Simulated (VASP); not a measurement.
# Ti6B12F (a cell with a defect) in VASP: single point with PBE

Aim: the single point of Ti6B12F (a cell with a defect) with PBE.

Everything below comes from runs of VASP 6.6.1. Logs are shortened: lines on timing, memory, paths and dates and some standing lists are left out, and cuts for length are marked.

## Step 1: The cell of the first run

The cell holds a defect, 19 atoms: a = 5.251 Å, b = 5.251 Å, c = 6.448 Å, α = 90.00°, β = 90.00°, γ = 120.00°.

## Step 2: Single point, PBE

Input file INCAR:

```
PREC = Accurate
ENCUT = 520
EDIFF = 1E-6
ISMEAR = 1
SIGMA = 0.1
LREAL = Auto
LASPH = T
NELM = 100
ALGO = Normal
ISIF = 2
LWAVE = F
LCHARG = F
GGA = PE
NBANDS = 72
```

Input file KPOINTS:

```
Automatic mesh
0
Gamma
  4 4 3
```

Input file POSCAR:

```
Ti6B12F
1.0
    4.5476285100      2.6255746000      0.0000000000
   -4.5476285600      2.6255745200      0.0000000000
    0.0000000000      0.0000000000      6.4483601700
Ti B F
6 12 1
Direct
   -0.0206317333     -0.0646238923     -0.0025285498
    0.3767753329      0.7302833118     -0.0024750479
    0.6547920367      0.3328934881      0.0005406026
   -0.0030701961     -0.0042085916      0.4998531278
    0.3340569230      0.6700280699      0.4998489407
    0.6606999513      0.3328844727      0.5021233173
   -0.0029748897      0.6663363700      0.2612752631
    0.3422324124      0.3329279988      0.2837603595
    0.6635392841     -0.0005670723      0.2613174444
   -0.0067673951      0.3329657163      0.2945772181
    0.3294852952      0.0026606663      0.2569816134
    0.6597492566      0.6631657553      0.2569758755
   -0.0017934725      0.6631275870      0.7429842431
    0.3355116208      0.3328761776      0.7278512484
    0.6679077489      0.0025748191      0.7429802110
   -0.0052789061      0.3329054861      0.7091846422
    0.3308970160      0.0031011116      0.7449627306
    0.6606601844      0.6626341730      0.7449607146
    0.0737422364      0.3327169923      0.0213958272
```

Potentials or basis: VASP PAW PBE potentials, release 64 (Ti_sv, B, F).

Command:

```console
cat potpaw_PBE.64/Ti_sv/POTCAR potpaw_PBE.64/B/POTCAR potpaw_PBE.64/F/POTCAR > POTCAR
mpirun -np 1 vasp_std > vasp.out
```

OUTCAR:

```text
PREC = Accurate
   ENCUT = 520
   EDIFF = 1E-6
   ISMEAR = 1
   LREAL = Auto
   LASPH = T
   NELM = 100
   ISIF = 2
   GGA = PE

 ion  position               nearest neighbor table
   1  0.979  0.935  0.997-  19 1.89  13 2.21   7 2.24  18 2.26  12 2.29  17 2.35  11 2.38  15 2.46
                             9 2.51   3 2.74   2 2.79   2 2.79
   2  0.377  0.730  0.998-  19 1.90  15 2.21   9 2.24  17 2.26  11 2.29  18 2.35  12 2.38  13 2.46
                             7 2.51   3 2.74   1 2.79   1 2.79
   3  0.655  0.333  0.001-  19 2.20  18 2.38  17 2.38  11 2.39  12 2.39  13 2.43  15 2.43  14 2.43
                             7 2.44   9 2.44   8 2.46   1 2.74   2 2.74
   4  0.997  0.996  0.500-  10 2.22  16 2.23   8 2.27  14 2.30   7 2.32  11 2.33   9 2.34  15 2.35
                            17 2.35  13 2.35  12 2.36  18 2.36
   5  0.334  0.670  0.500-  10 2.22  16 2.23   8 2.27  14 2.30   9 2.31  12 2.33   7 2.34  13 2.35
                            18 2.35  15 2.35  11 2.36  17 2.36
   6  0.661  0.333  0.502-   8 2.19  10 2.20  16 2.20  14 2.24  18 2.33  17 2.33  13 2.34  15 2.34
                             9 2.35   7 2.35  11 2.35  12 2.35
   7  0.997  0.666  0.261-  10 1.75  11 1.76  12 1.76   1 2.24   4 2.32   5 2.34   6 2.35   3 2.44
                             2 2.51
   8  0.342  0.333  0.284-  12 1.71  11 1.71  10 1.83   6 2.19   5 2.27   4 2.27   3 2.46
   9  0.664  0.999  0.261-  10 1.75  12 1.76  11 1.76   2 2.24   5 2.31   4 2.34   6 2.35   3 2.44
                             1 2.51
  10  0.993  0.333  0.295-   7 1.75   9 1.75  19 1.81   8 1.83   6 2.20   5 2.22   4 2.22
  11  0.329  0.003  0.257-   8 1.71   7 1.76   9 1.76   2 2.29   4 2.33   6 2.35   5 2.36   1 2.38
                             3 2.39
  12  0.660  0.663  0.257-   8 1.71   9 1.76   7 1.76   1 2.29   5 2.33   6 2.35   4 2.36   2 2.38
                             3 2.39
  13  0.998  0.663  0.743-  16 1.74  17 1.77  18 1.77   1 2.21   6 2.34   5 2.35   4 2.35   3 2.43
                             2 2.46
  14  0.336  0.333  0.728-  18 1.72  17 1.72  16 1.79   6 2.24   4 2.30   5 2.30   3 2.43
  15  0.668  0.003  0.743-  16 1.74  18 1.77  17 1.77   2 2.21   6 2.34   4 2.35   5 2.35   3 2.43
                             1 2.46
  16  0.995  0.333  0.709-  13 1.74  15 1.74  14 1.79   6 2.20   4 2.23   5 2.23
  17  0.331  0.003  0.745-  14 1.72  13 1.77  15 1.77   2 2.26   6 2.33   4 2.35   1 2.35   5 2.36
                             3 2.38
  18  0.661  0.663  0.745-  14 1.72  15 1.77  13 1.77   1 2.26   6 2.33   5 2.35   2 2.35   4 2.36
                             3 2.38
  19  0.074  0.333  0.021-  10 1.81   1 1.89   2 1.90   3 2.20

  LATTYP: Found a hexagonal cell.
 ALAT       =     5.2511491166
 C/A-ratio  =     1.2279902983

  Lattice vectors:

 A1 = (   4.5476285100,   2.6255746000,   0.0000000000)
 A2 = (  -4.5476285600,   2.6255745200,   0.0000000000)
 A3 = (   0.0000000000,   0.0000000000,   6.4483601700)

Analysis of symmetry for initial positions (statically):
=====================================================================
 Subroutine PRICEL returns:
 Original cell was already a primitive cell.

 Routine SETGRP: Setting up the symmetry group for a
 hexagonal supercell.

 Subroutine GETGRP returns: Found  1 space group operations
 (whereof  1 operations were pure point group operations)
 out of a pool of 24 trial point group operations.

The static configuration has the point symmetry C_1 .

Analysis of symmetry for dynamics (positions and initial velocities):
=====================================================================
 Subroutine PRICEL returns:
 Original cell was already a primitive cell.

 Routine SETGRP: Setting up the symmetry group for a
 hexagonal supercell.

 Subroutine GETGRP returns: Found  1 space group operations
 (whereof  1 operations were pure point group operations)
 out of a pool of 24 trial point group operations.

The dynamic configuration has the point symmetry C_1 .

 Subroutine INISYM returns: Found  1 space group operations
 (whereof  1 operations are pure point group operations),
 and found     1 'primitive' translations

----------------------------------------------------------------------------------------

                                     Primitive cell

  volume of cell :     153.9886

  direct lattice vectors                    reciprocal lattice vectors
     4.547628510  2.625574600  0.000000000     0.109947413  0.190434509  0.000000000
[... 55 lines left out ...]
 generate k-points for:    4    4    3

 Generating k-lattice:

  Cartesian coordinates                     Fractional coordinates (reciprocal lattice)
     0.027486853  0.047608627  0.000000000     0.250000000 -0.000000000  0.000000000
    -0.027486854  0.047608627  0.000000000     0.000000000  0.250000000  0.000000000
     0.000000000  0.000000000  0.051692729     0.000000000  0.000000000  0.333333333

  Length of vectors
     0.054973707  0.054973707  0.051692729

  Shift w.r.t. Gamma in fractional coordinates (k-lattice)
     0.000000000  0.000000000  0.000000000

 Subroutine IBZKPT returns following result:
 ===========================================

 Found     26 irreducible k-points:

 Following reciprocal coordinates:
            Coordinates               Weight
  0.000000  0.000000  0.000000      1.000000
  0.250000 -0.000000  0.000000      2.000000
  0.000000  0.250000  0.000000      2.000000
 -0.250000  0.250000  0.000000      2.000000
  0.500000 -0.000000  0.000000      1.000000
  0.000000  0.500000  0.000000      1.000000
[... 16 lines left out ...]
  0.500000  0.250000  0.333333      2.000000
 -0.250000 -0.250000  0.333333      2.000000
 [... further k-points ...]
   k-points           NKPTS =     26   k-points in BZ     NKDIM =     26   number of bands    NBANDS=     72
   number of dos      NEDOS =    301   number of ions     NIONS =     19
   total plane-waves  NPLWV =  76800
   dimension x,y,z NGX =    40 NGY =   40 NGZ =   48
   dimension x,y,z NGXF=    80 NGYF=   80 NGZF=   96
   ions per type =               6  12   1
   NGX,Y,Z   is equivalent  to a cutoff of  12.66, 12.66, 12.37 a.u.
   NGXF,Y,Z  is equivalent  to a cutoff of  25.33, 25.33, 24.75 a.u.
 SYSTEM =  unknown system
   PREC   = accura    normal or accurate (medium, high low for compatibility)
   ISTART =      0    job   : 0-new  1-cont  2-samecut
   ICHARG =      2    charge: 1-file 2-atom 10-const
   ISPIN  =      1    spin polarized calculation?
   LNONCOLLINEAR =      F non collinear calculations
   LSORBIT =      F    spin-orbit coupling
   LASPH  =      T    aspherical Exc in radial PAW
   ENCUT  =  520.0 eV  38.22 Ry    6.18 a.u.   9.76  9.76 11.99*2*pi/ulx,y,z
   NELM   =    100;   NELMIN=  2; NELMDL= -5     # of ELM steps
   EDIFF  = 0.1E-05   stopping-criterion for ELM
   LREAL  =      T    real-space projection
   EDIFFG = 0.1E-04   stopping-criterion for IOM
   NSW    =      0    number of steps for IOM
   IBRION =     -1    ionic relax: 0-MD 1-quasi-New 2-CG
   NFREE  =      0    steps in history (QN), initial steepest desc. (CG)
   ISIF   =      2    stress and relaxation
   ISYM   =      2    0-nonsym 1-usesym 2-fastsym
   POTIM  = 0.5000    time-step for ionic-motion
   TEBEG  =    0.0;   TEEND  =   0.0 temperature during run
   PSTRESS=    0.0 pullay stress
   NELECT =     115.0000    total number of electrons
   NUPDOWN=      -1.0000    fix difference up-down
   EMIN   =  10.00;   EMAX   =-10.00  energy-range for DOS
   EFERMI =   0.00;   METHOD = LEGACY
   ISMEAR =     1;   SIGMA  =   0.10  broadening in eV -4-tet -1-fermi 0-gaus
   EFERMI_NEDOS =   21; number of points for ismear=-14 and -15
   IALGO  =     38    algorithm
   IMIX   =      4    mixing-type and parameters
     AMIX     =   0.40;   BMIX     =  1.00
     AMIX_MAG =   1.60;   BMIX_MAG =  1.00
  volume/ion in A,a.u.               =       8.10        54.69
  Fermi-wavevector in a.u.,A,eV,Ry     =   1.485290  2.806791 30.015625  2.206086
  Thomas-Fermi vector in A             =   2.598720
   LORBIT       =      0    0 simple, 1 ext, 2 COOP (PROOUT), +10 PAW based schemes
   GGA     = PE    functional components
   LHFCALC =     F    Hartree Fock is set to
   AEXX    =    0.0000 exact exchange contribution
   IVDW    =     0    specifies the selected vdW correction
   LEPSILON=     F    determine dielectric tensor
   LRPA    =     F    only Hartree local field effects (RPA)
 non-spin polarized calculation
 Methfessel and Paxton  Order N= 1 SIGMA  =   0.10
  energy-cutoff  :      520.00
  volume of cell :      153.99
 maximum number of plane-waves:      4175
   NGX = 19   NGY = 19   NGZ = 23

 number of electron     114.9999993 magnetization

 Free energy of the ion-electron system (eV)
  ---------------------------------------------------
  ext. energy  EPLUGINS =         0.00000000
  ---------------------------------------------------
  free energy    TOTEN  =      -144.08368569 eV

  energy without entropy =     -144.07670873  energy(sigma->0) =     -144.08136004

 E-fermi :  10.5719     XC(G=0): -12.9591

 val. band max:       10.5668346380   @ k =  -0.2500   0.0000   0.3333
 cond. band min:      10.5777639843   @ k =  -0.2500   0.5000   0.0000
 fundamental gap:      0.0109293462
 Fermi energy:        10.5718570206

 k-point     1 :       0.0000    0.0000    0.0000
  band No.  band energies     occupation
      1     -46.6415      2.00000
      2     -46.5587      2.00000
      3     -46.5233      2.00000
      4     -46.3467      2.00000
      5     -46.3005      2.00000
      6     -46.1012      2.00000
[... 1717 lines left out ...]
     68      13.0095      0.00000
     69      13.1614      0.00000

 [... further k-points ...]

 [bands above 69 left out]

------------------------ aborting loop because EDIFF is reached ----------------------------------------

  FORCE on cell =-STRESS in cart. coord.  units (eV):
  Direction    XX          YY          ZZ          XY          YZ          ZX
  --------------------------------------------------------------------------------------
  -------------------------------------------------------------------------------------
  Total       15.8974866     21.3920796     23.4067860     -4.7605651     -0.1469460     -0.2779238
  in kB      165.4056840    222.5742754    243.5363239    -49.5313846     -1.5289024     -2.8916634
  external PRESSURE =     210.5054278 kB  Pullay stress =       0.0000000 kB

 VOLUME and BASIS-vectors are now :
 -----------------------------------------------------------------------------
  energy-cutoff  :      520.00
  volume of cell :      153.99
      direct lattice vectors                 reciprocal lattice vectors
     4.547628510  2.625574600  0.000000000     0.109947413  0.190434509  0.000000000
    -4.547628560  2.625574520  0.000000000    -0.109947416  0.190434507  0.000000000
     0.000000000  0.000000000  6.448360170     0.000000000  0.000000000  0.155078186

 POSITION                                       TOTAL-FORCE (eV/Angst)
 -----------------------------------------------------------------------------------
      0.20006      5.02730      6.43206         0.262709      0.270416     -0.015699
     -1.60762      2.90666      6.43240         0.357899      0.090984     -0.003296
      1.46388      2.59324      0.00349        -0.115094     -0.067933     -0.001307
      0.00518      5.23204      3.22323         0.081439      0.044497     -0.007733
     -1.52787      2.63630      3.22321         0.094672      0.020250     -0.007407
      1.49078      2.60873      3.23787        -0.000802     -0.008628     -0.003805
[... 11 lines left out ...]
     -0.00898      3.47441      4.80378         0.061114      0.069898     -0.001183
     -1.17772      1.06719      0.13797        -1.445214     -0.815835      0.133924
 -----------------------------------------------------------------------------------
    total drift:                                0.010013     -0.038803      0.011323

  FREE ENERGIE OF THE ION-ELECTRON SYSTEM (eV)
  ---------------------------------------------------
  free  energy   TOTEN  =      -144.0836856900 eV

  energy  without entropy=     -144.0767087320  energy(sigma->0) =     -144.08136004
```

It took 11 min on 1 thread of Intel Xeon Platinum 8259CL at 2.50GHz (Skylake/Cascade Lake), shared host; peak memory 0.38 GiB.

Results:

```
Free energy            : -144.0837 eV
Pressure               : 21.1 GPa
Largest force          : 1.665 eV/Å
Band gap on the k mesh : zero (an odd number of electrons rules out a gap without spin polarisation)
```

Forces on the atoms (eV/Å):
```
Ti   0.263  0.270 -0.016
Ti   0.358  0.091 -0.003
Ti  -0.115 -0.068 -0.001
Ti   0.081  0.044 -0.008
Ti   0.095  0.020 -0.007
Ti  -0.001 -0.009 -0.004
B   -0.030  0.072  0.072
B    0.113  0.066 -0.247
B    0.045 -0.053  0.071
B    0.123  0.067 -0.016
B    0.068  0.014 -0.030
B    0.046  0.056 -0.030
B    0.028  0.066 -0.048
B    0.071  0.043  0.303
B    0.069 -0.002 -0.046
B    0.082  0.046 -0.121
B    0.088  0.021 -0.002
B    0.061  0.070 -0.001
F   -1.445 -0.816  0.134
```

Caveat: an odd number of electrons without spin polarisation forces a metal; a magnetic or distorted state may lie lower.
